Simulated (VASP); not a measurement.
# Lattice of CaF2 (Fluorite) across functionals and dispersion corrections, part 2 of 3

Aim: relax CaF2 (Fluorite) at several levels and hold each cell against experiment. LASPH is on for some levels and off for others; the table marks which. The start is a cell from a database of measured crystal structures.

VASP 6.6.1, plane waves and PAW; the level of theory is named at each step.

So far. Step 2 (Relaxation with LDA): It ends with forces that vanish by symmetry and a pressure of -0.05 GPa. The volume lies -6.8 % from that of the database's start, which holds the thermal and zero-point expansion of its experiment. LDA is known to overbind. The conventional cell has a = 5.336 Å.

**3. Relaxation with PBE**

This step: PBE; plane waves and PAW (Ca_sv, F) (VASP 6.6.1).

PBE, the usual starting point, adds the gradient of the density.

INCAR reads:

```
SYSTEM = CaF2
PREC = Accurate
ENCUT = 560
EDIFF = 1E-06
NELM = 100
ISMEAR = -1
SIGMA = 0.05
LREAL = .FALSE.
ALGO = Normal
GGA = PE
NBANDS = 18
LORBIT = 11
LWAVE = .FALSE.
LCHARG = .FALSE.
KPAR = 4
IBRION = 2
NSW = 60
ISIF = 3
EDIFFG = -0.01
```

POSCAR reads:

```
CaF2
1.0
    0.0000000000      2.7310000000      2.7310000000
    2.7310000000      0.0000000000      2.7310000000
    2.7310000000      2.7310000000      0.0000000000
Ca F
1 2
Direct
    0.0000000000      0.0000000000      0.0000000000
    0.2500000000      0.2500000000      0.2500000000
    0.7500000000      0.7500000000      0.7500000000
```

KPOINTS reads:

```
Automatic mesh
0
Gamma
8 8 8
0 0 0
```

PAW data sets: Ca_sv and F (PBE family, release 64).

Started as:

```bash
> mpirun -np 4 vasp_std
```

Numbers of over 12 decimals in the logs are rounded to 6 here.

Log:

```text
[banner, memory and clock lines left out]
running    4 mpi-ranks, on    1 nodes
 distrk:  each k-point on    1 cores,    4 groups
 distr:  one band on    1 cores,    1 groups

 POSCAR found type information on POSCAR CaF
 POSCAR found :  2 types and       3 ions
 LDA part: xc-table for (Slater+PW92), standard interpolation
 POSCAR, INCAR and KPOINTS ok, starting setup
 FFT: planning ... GRIDC
 FFT: planning ... GRID_SOFT
 FFT: planning ... GRID
 WAVECAR not read
 entering main loop
       N       E                     dE             d eps       ncg     rms          rms(c)
DAV:   1     0.231180090400E+03    0.23118E+03   -0.14151E+04  1044   0.143E+03
DAV:   2    -0.749933009150E+01   -0.23868E+03   -0.23057E+03  1292   0.374E+02
DAV:   3    -0.182391549710E+02   -0.10740E+02   -0.10717E+02  1146   0.868E+01
DAV:   4    -0.186299787564E+02   -0.39082E+00   -0.39043E+00  1684   0.125E+01
DAV:   5    -0.186330751653E+02   -0.30964E-02   -0.30963E-02  1180   0.125E+00    0.801E+00
DAV:   6    -0.173050240625E+02    0.13281E+01   -0.60582E+00  1078   0.170E+01    0.306E+00
DAV:   7    -0.173070516213E+02   -0.20276E-02   -0.15357E-01  1260   0.361E+00    0.170E+00
DAV:   8    -0.173260323953E+02   -0.18981E-01   -0.39006E-02  1196   0.217E+00    0.185E-01
DAV:   9    -0.173295076331E+02   -0.34752E-02   -0.76859E-03  1328   0.635E-01    0.137E-01
DAV:  10    -0.173302447448E+02   -0.73711E-03   -0.13539E-03  1132   0.294E-01    0.182E-02
DAV:  11    -0.173302676203E+02   -0.22875E-04   -0.58677E-05  1404   0.655E-02    0.111E-02
DAV:  12    -0.173302735304E+02   -0.59101E-05   -0.14966E-05  1300   0.363E-02    0.414E-03
DAV:  13    -0.173302733811E+02    0.14936E-06   -0.44087E-06  1310   0.175E-02
   1 F= -.17330273E+02 E0= -.17330273E+02  d E =-.173303E+02
 curvature:   0.00 expect dE= 0.000E+00 dE for cont linesearch  0.000E+00
 trial: gam= 0.00000 g(F)=  0.895E-48 g(S)=  0.206E-01 ort = 0.000E+00 (trialstep = 0.100E+01)
 search vector abs. value=  0.206E-01
 bond charge predicted
       N       E                     dE             d eps       ncg     rms          rms(c)
DAV:   1    -0.175581833230E+02   -0.22791E+00   -0.49092E+00  1210   0.209E+01    0.358E+00
DAV:   2    -0.173611699619E+02    0.19701E+00   -0.88000E-01  1150   0.718E+00    0.921E-01
DAV:   3    -0.173419212291E+02    0.19249E-01   -0.35495E-02  1514   0.220E+00    0.385E-01
DAV:   4    -0.173390638617E+02    0.28574E-02   -0.19718E-02  1606   0.104E+00    0.129E-01
DAV:   5    -0.173391033882E+02   -0.39526E-04   -0.28740E-04  1164   0.160E-01    0.128E-01
DAV:   6    -0.173392675313E+02   -0.16414E-03   -0.82618E-05  1796   0.546E-02    0.112E-01
DAV:   7    -0.173396082298E+02   -0.34070E-03   -0.84748E-04  1804   0.232E-01    0.696E-02
DAV:   8    -0.173396157420E+02   -0.75122E-05   -0.52401E-05  1192   0.653E-02    0.317E-02
DAV:   9    -0.173396148587E+02    0.88332E-06   -0.49026E-05  1188   0.557E-02    0.115E-02
DAV:  10    -0.173396135055E+02    0.13532E-05   -0.29234E-06  1198   0.153E-02    0.288E-03
DAV:  11    -0.173396130940E+02    0.41147E-06   -0.14106E-07   542   0.388E-03
   2 F= -.17339613E+02 E0= -.17339613E+02  d E =-.933971E-02
 trial-energy change:   -0.009340  1 .order   -0.009648   -0.020574    0.001278
 step:   0.9365(harm=  0.9415)  dis= 0.00000  next Energy=   -17.339654 (dE=-0.938E-02)
 bond charge predicted
       N       E                     dE             d eps       ncg     rms          rms(c)
DAV:   1    -0.173405193448E+02   -0.90584E-03   -0.19626E-02  1206   0.132E+00    0.230E-01
DAV:   2    -0.173397112942E+02    0.80805E-03   -0.36457E-03  1116   0.462E-01    0.581E-02
DAV:   3    -0.173396336964E+02    0.77598E-04   -0.14721E-04  1500   0.140E-01    0.244E-02
DAV:   4    -0.173396233822E+02    0.10314E-04   -0.76232E-05  1620   0.656E-02    0.814E-03
DAV:   5    -0.173396237153E+02   -0.33301E-06   -0.11133E-06   940   0.101E-02
   3 F= -.17339624E+02 E0= -.17339624E+02  d E =-.935033E-02
 curvature:  -0.47 expect dE=-0.791E-07 dE for cont linesearch -0.791E-07
 trial: gam=-0.00286 g(F)=  0.168E-48 g(S)=  0.169E-06 ort = 0.590E-04 (trialstep = 0.987E+00)
 search vector abs. value=  0.101E-09
 reached required accuracy - stopping structural energy minimisation
```

Run time: 9.4 s. Hardware: 4 MPI ranks of AMD EPYC 9R45, shared host; peak memory 0.63 GiB; 36 s of CPU time.

From OUTCAR (step 3):

```text
The static configuration has the point symmetry O_h .

 Found     29 irreducible k-points:

   NELECT =      24.0000    total number of electrons

 E-fermi :  -0.0973

 k-point     1 :       0.0000    0.0000    0.0000
  band No.  band energies     occupation
    ...
      8      -3.1410      2.00000
      9      -3.1410      2.00000
     10      -1.3727      2.00000
     11      -1.3726      2.00000
     12      -1.3726      2.00000
     13       5.9851      0.00000
     14       7.9255      0.00000
     15       7.9255      0.00000
     16       9.8732      0.00000
     17       9.8732      0.00000
    ...

 k-point     2 :       0.1250    0.0000    0.0000
  band No.  band energies     occupation
    ...
      8      -3.0742      2.00000
      9      -3.0223      2.00000
     10      -1.5475      2.00000
     11      -1.4412      2.00000
     12      -1.4412      2.00000
     13       6.3789      0.00000
     14       7.9553      0.00000
     15       7.9553      0.00000
     16       9.7304      0.00000
     17       9.8365      0.00000
    ...

  Total        0.0018732      0.0018732      0.0018732      0.0000000     -0.0000000     -0.0000000
  in kB        0.0715409      0.0715409      0.0715409      0.0000000     -0.0000000     -0.0000000
  external PRESSURE =       0.0715409 kB  Pullay stress =       0.0000000 kB

  energy-cutoff  :      560.00
  volume of cell :       41.95
      direct lattice vectors                 reciprocal lattice vectors
     0.000000000  2.757858116  2.757858116    -0.181300117  0.181300117  0.181300117
     2.757858116  0.000000000  2.757858116     0.181300117 -0.181300117  0.181300117
     2.757858116  2.757858116  0.000000000     0.181300117  0.181300117 -0.181300117

 POSITION                                       TOTAL-FORCE (eV/Angst)
 -----------------------------------------------------------------------------------
      0.00000      0.00000      0.00000        -0.000000      0.000000      0.000000
      1.37893      1.37893      1.37893         0.000000     -0.000000     -0.000000
      4.13679      4.13679      4.13679         0.000000      0.000000      0.000000
 -----------------------------------------------------------------------------------
    total drift:                                0.000000     -0.000000      0.000000

  FREE ENERGIE OF THE ION-ELECTRON SYSTEM (eV)
  ---------------------------------------------------
  free  energy   TOTEN  =       -17.3396237153 eV

  energy  without entropy=      -17.3396237152  energy(sigma->0) =      -17.33962372

 total charge
# of ion       s       p       d       tot
------------------------------------------
    1        2.019   5.866   0.203   8.088
    2        1.731   4.385   0.000   6.116
    3        1.731   4.385   0.000   6.116
--------------------------------------------------
tot          5.480  14.636   0.203  20.319

[... 8 parts as in an earlier step ...]

[... 5 further parts left out ...]
```

CONTCAR:

```
CaF2
   1.00000000000000
     0.0000000000000000    2.7578581156157216    2.7578581156157216
     2.7578581156157216    0.0000000000000000    2.7578581156157216
     2.7578581156157216    2.7578581156157216    0.0000000000000000
  Ca              F
     1     2
Direct
     0.0000000000000000    0.0000000000000000    0.0000000000000000
     0.2500000000000000    0.2500000000000000    0.2500000000000000
     0.7500000000000000    0.7500000000000000    0.7500000000000000
```

Relaxation path:

| step | energy less that of the first step (eV) | largest force (eV/Å) | pressure (GPa) | volume (Å³) |
| --- | --- | --- | --- | --- |
| 1 | 0.0000 | 0.0000 | 2.57 | 40.74 |
| 2 | -0.0093 | 0.0000 | -0.15 | 42.03 |
| 3 | -0.0094 | 0.0000 | 0.01 | 41.95 |

| conventional cell, symmetrised | before | after | change |
| --- | --- | --- | --- |
| a (Å) | 5.462 | 5.516 | +1.0 % |
| b (Å) | 5.462 | 5.516 | +1.0 % |
| c (Å) | 5.462 | 5.516 | +1.0 % |
| volume (Å³/atom) | 13.58 | 13.98 | +3.0 % |

The relaxed structure:

```xyz
3
Lattice="0.0000 2.7579 2.7579 2.7579 0.0000 2.7579 2.7579 2.7579 0.0000" Properties=species:S:1:pos:R:3 pbc="T T T"
Ca    0.0000    0.0000    0.0000
F     1.3789    1.3789    1.3789
F     4.1368    4.1368    4.1368
```

Numbers from this step:

```
free energy (TOTEN)             : -17.34 eV
Fermi energy                    : -0.0973 eV
pressure                        : 0.007154 GPa
SCF cycles over all ionic steps : 29
gap on the k-mesh               : 7.107 eV
least direct gap on the k-mesh  : 7.358 eV
```

It ends at 13.98 Å³/atom, +3.0 % from the start, with 0.01 GPa left. The conventional cell has a = 5.516 Å.

**4. Relaxation with r2SCAN**

This step: r2SCAN; plane waves and PAW (Ca_sv, F) (VASP 6.6.1).

r2SCAN adds the kinetic-energy density, costs more than a GGA and is run with LASPH.

Changes to INCAR since step 3:

```diff
@@ -9,3 +9,4 @@
 ALGO = Normal
-GGA = PE
+METAGGA = R2SCAN
+LASPH = .TRUE.
 NBANDS = 18
```

POSCAR is that of step 3.

KPOINTS is that of step 3.

Started as:

```bash
> mpirun -np 4 vasp_std
```

Log:

```text
[banner, memory and clock lines left out]
running    4 mpi-ranks, on    1 nodes
[...]
[... a notice as in an earlier step ...]

 LDA part: xc-table for (None), standard interpolation
 POSCAR, INCAR and KPOINTS ok, starting setup
[...]
entering main loop
       N       E                     dE             d eps       ncg     rms          rms(c)
DAV:   1     0.224761510102E+03    0.22476E+03   -0.14380E+04  1044   0.146E+03
DAV:   2    -0.219958386868E+02   -0.24676E+03   -0.23863E+03  1274   0.386E+02
DAV:   3    -0.333089480333E+02   -0.11313E+02   -0.11281E+02  1186   0.901E+01
DAV:   4    -0.337623032753E+02   -0.45336E+00   -0.45263E+00  1742   0.133E+01
[...]
DAV:  12    -0.259520965237E+02    0.39684E-04   -0.20001E-04  1252   0.115E-01    0.444E-03
DAV:  13    -0.259520964941E+02    0.29569E-07   -0.11083E-05  1268   0.274E-02    0.471E-03
DAV:  14    -0.259520958084E+02    0.68573E-06   -0.14933E-06   656   0.942E-03
   1 F= -.25952096E+02 E0= -.25952096E+02  d E =-.259521E+02
[...]
N       E                     dE             d eps       ncg     rms          rms(c)
DAV:   1    -0.259624775930E+02   -0.10381E-01   -0.23063E-01  1132   0.467E+00    0.751E-01
DAV:   2    -0.259534814923E+02    0.89961E-02   -0.35505E-02  1104   0.150E+00    0.198E-01
DAV:   3    -0.259526241467E+02    0.85735E-03   -0.14057E-03  1392   0.423E-01    0.791E-02
DAV:   4    -0.259524788584E+02    0.14529E-03   -0.74503E-04  1660   0.230E-01    0.222E-02
DAV:   5    -0.259524801434E+02   -0.12849E-05   -0.10059E-05  1172   0.317E-02    0.213E-02
DAV:   6    -0.259525068212E+02   -0.26678E-04   -0.18713E-05  1674   0.413E-02    0.518E-03
DAV:   7    -0.259525112005E+02   -0.43793E-05   -0.27663E-06  1556   0.107E-02    0.333E-03
DAV:   8    -0.259525127768E+02   -0.15762E-05   -0.11186E-07   588   0.300E-03    0.194E-03
DAV:   9    -0.259525128758E+02   -0.99004E-07   -0.14815E-07   528   0.350E-03
   2 F= -.25952513E+02 E0= -.25952513E+02  d E =-.417067E-03
 trial-energy change:   -0.000417  1 .order   -0.000421   -0.000943    0.000101
 step:   0.9030(harm=  0.9030)  dis= 0.00000  next Energy=   -25.952522 (dE=-0.426E-03)
 reached required accuracy - stopping structural energy minimisation
```

The job ended after 32 s (4 MPI ranks; peak memory 0.65 GiB).

OUTCAR, selected parts (step 4):

```text
  Total        0.0150284      0.0150284      0.0150284      0.0000000      0.0000000      0.0000000
  in kB        0.5950611      0.5950611      0.5950611      0.0000000      0.0000000      0.0000000
  external PRESSURE =       0.5950611 kB  Pullay stress =       0.0000000 kB

 POSITION                                       TOTAL-FORCE (eV/Angst)
 -----------------------------------------------------------------------------------
      2.72486      5.44972      2.72486        -0.000000      0.000000     -0.000000
      1.36243      1.36243      1.36243         0.000000     -0.000000      0.000000
      4.08729      4.08729      4.08729        -0.000000      0.000000     -0.000000
 -----------------------------------------------------------------------------------
    total drift:                               -0.000000     -0.000000      0.000000

  FREE ENERGIE OF THE ION-ELECTRON SYSTEM (eV)
  ---------------------------------------------------
  free  energy   TOTEN  =       -25.9525128758 eV

  energy  without entropy=      -25.9525128757  energy(sigma->0) =      -25.95251288

[... 2 parts as in an earlier step ...]

[... 2 further parts left out ...]
[key lines of the parts left out:]
E-fermi :  -0.4288
```

The PAW data sets were made with PBE, which is usual practice but a small mismatch for other functionals.

The steps of the relaxation:

| step | energy less that of the first step (eV) | largest force (eV/Å) | pressure (GPa) | volume (Å³) |
| --- | --- | --- | --- | --- |
| 1 | 0.0000 | 0.0000 | -0.55 | 40.74 |
| 2 | -0.0004 | 0.0000 | 0.06 | 40.46 |

| conventional cell, symmetrised | before | after | change |
| --- | --- | --- | --- |
| a (Å) | 5.462 | 5.450 | -0.2 % |
| b (Å) | 5.462 | 5.450 | -0.2 % |
| c (Å) | 5.462 | 5.450 | -0.2 % |
| volume (Å³/atom) | 13.58 | 13.49 | -0.7 % |

The relaxed structure:

```
Ca F
1.0
     0.00000    2.72486    2.72486
     2.72486    0.00000    2.72486
     2.72486    2.72486    0.00000
Ca F
1 2
Direct
  0.00000 0.00000 0.00000
  0.25000 0.25000 0.25000
  0.75000 0.75000 0.75000
```

It ends at 13.49 Å³/atom, -0.7 % from the start, with 0.06 GPa left. The conventional cell has a = 5.450 Å.

**5. Relaxation with PBE + D3(BJ)**

This step: PBE with D3(BJ); plane waves and PAW (Ca_sv, F) (VASP 6.6.1).

A dispersion term adds the long-range attraction that semilocal functionals lack. D3 with Becke-Johnson damping keeps a finite attraction at short range.

Changes to INCAR since step 4:

```diff
@@ -9,4 +9,4 @@
 ALGO = Normal
-METAGGA = R2SCAN
-LASPH = .TRUE.
+GGA = PE
+IVDW = 12
 NBANDS = 18
```

POSCAR is that of step 4.

KPOINTS is that of step 4.

Started as:

```bash
> mpirun -np 4 vasp_std
```

Log:

```text
[... set-up lines as in an earlier step ...]
 entering main loop
       N       E                     dE             d eps       ncg     rms          rms(c)
[... 13 cycles as in an earlier step ...]
   1 F= -.17799911E+02 E0= -.17799911E+02  d E =-.177999E+02
[...]
N       E                     dE             d eps       ncg     rms          rms(c)
DAV:   1    -0.173513116101E+02   -0.21038E-01   -0.36692E-01  1202   0.573E+00    0.984E-01
DAV:   2    -0.173365140899E+02    0.14798E-01   -0.65845E-02  1150   0.197E+00    0.253E-01
DAV:   3    -0.173350808382E+02    0.14333E-02   -0.26874E-03  1484   0.602E-01    0.106E-01
DAV:   4    -0.173348715231E+02    0.20932E-03   -0.15110E-03  1612   0.287E-01    0.359E-02
DAV:   5    -0.173348744550E+02   -0.29319E-05   -0.21355E-05  1170   0.440E-02    0.353E-02
DAV:   6    -0.173348985069E+02   -0.24052E-04   -0.25627E-05  1772   0.283E-02    0.242E-02
DAV:   7    -0.173349026988E+02   -0.41919E-05   -0.26381E-05  1572   0.488E-02    0.117E-02
DAV:   8    -0.173349024716E+02    0.22716E-06   -0.21276E-06  1112   0.137E-02
   2 F= -.17800483E+02 E0= -.17800483E+02  d E =-.572459E-03
 trial-energy change:   -0.000572  1 .order   -0.000596   -0.001532    0.000340
 step:   0.8067(harm=  0.8184)  dis= 0.00000  next Energy=   -17.800516 (dE=-0.605E-03)
[...]
N       E                     dE             d eps       ncg     rms          rms(c)
DAV:   1    -0.173347389969E+02    0.16370E-03   -0.13429E-02  1208   0.110E+00    0.189E-01
DAV:   2    -0.173341905976E+02    0.54840E-03   -0.24062E-03  1128   0.378E-01    0.496E-02
DAV:   3    -0.173341349976E+02    0.55600E-04   -0.10183E-04  1536   0.116E-01    0.204E-02
DAV:   4    -0.173341274990E+02    0.74987E-05   -0.50376E-05  1620   0.536E-02    0.637E-03
DAV:   5    -0.173341279797E+02   -0.48077E-06   -0.69250E-07   768   0.843E-03
   3 F= -.17800489E+02 E0= -.17800489E+02  d E =-.578352E-03
[...]
reached required accuracy - stopping structural energy minimisation
```

It took 8.4 s on 4 MPI ranks; peak memory 0.68 GiB.

Parts of OUTCAR (step 5):

```text
 Edisp (eV)   -0.46558

 Edisp (eV)   -0.46636

  Total       0.00356     0.00356     0.00356     0.00000     0.00000     0.00000
  in kB       0.13902     0.13902     0.13902     0.00000     0.00000     0.00000
  external pressure =        0.14 kB  Pullay stress =        0.00 kB

 POSITION                                       TOTAL-FORCE (eV/Angst)
 -----------------------------------------------------------------------------------
      0.00000      0.00000      0.00000        -0.000000     -0.000000      0.000000
      1.36866      1.36866      1.36866        -0.000000     -0.000000     -0.000000
      4.10597      4.10597      4.10597         0.000000      0.000000      0.000000
 -----------------------------------------------------------------------------------
    total drift:                                0.000000     -0.000000      0.000000

  FREE ENERGIE OF THE ION-ELECTRON SYSTEM (eV)
  ---------------------------------------------------
  free  energy   TOTEN  =       -17.8004891230 eV

  energy  without entropy=      -17.8004891230  energy(sigma->0) =      -17.80048912

[... 2 parts as in an earlier step ...]

[... 2 further parts left out ...]
[key lines of the parts left out:]
E-fermi :   0.1763
```

Relaxation path:

| step | energy less that of the first step (eV) | largest force (eV/Å) | pressure (GPa) | volume (Å³) |
| --- | --- | --- | --- | --- |
| 1 | 0.0000 | 0.0000 | 0.70 | 40.74 |
| 2 | -0.0006 | 0.0000 | -0.15 | 41.09 |
| 3 | -0.0006 | 0.0000 | 0.01 | 41.02 |

| conventional cell, symmetrised | before | after | change |
| --- | --- | --- | --- |
| a (Å) | 5.462 | 5.475 | +0.2 % |
| b (Å) | 5.462 | 5.475 | +0.2 % |
| c (Å) | 5.462 | 5.475 | +0.2 % |
| volume (Å³/atom) | 13.58 | 13.67 | +0.7 % |

Final coordinates:

```xyz
3
Lattice="0.0000 2.7373 2.7373 2.7373 0.0000 2.7373 2.7373 2.7373 0.0000" Properties=species:S:1:pos:R:3 pbc="T T T"
Ca    0.0000    0.0000    0.0000
F     1.3687    1.3687    1.3687
F     4.1060    4.1060    4.1060
```

It ends at 13.67 Å³/atom, +0.7 % from the start, with 0.01 GPa left. The conventional cell has a = 5.475 Å. Against plain PBE, the dispersion term moves a by -0.7 %.

[end of part 2 of 3]

[Lines on the potential files, build, host, timing and source positions are cut from VASP's logs without a mark.]

[Logs are printed without paths, hosts, clocks, repeated set-up lines and the standing remarks that a program may print on its own settings, such as how far it seeks lower states.]

[Hosts, paths, dates, database ids (printed as entryN), source tags and the programs' standing remarks are cut or masked in the printed files.]

[A measured line is paired with the nearest computed mode of its activity, which favours agreement.]

[In band tables of VASP the shares of atoms and orbitals are scaled to a sum of 1 inside the atoms' spheres.]
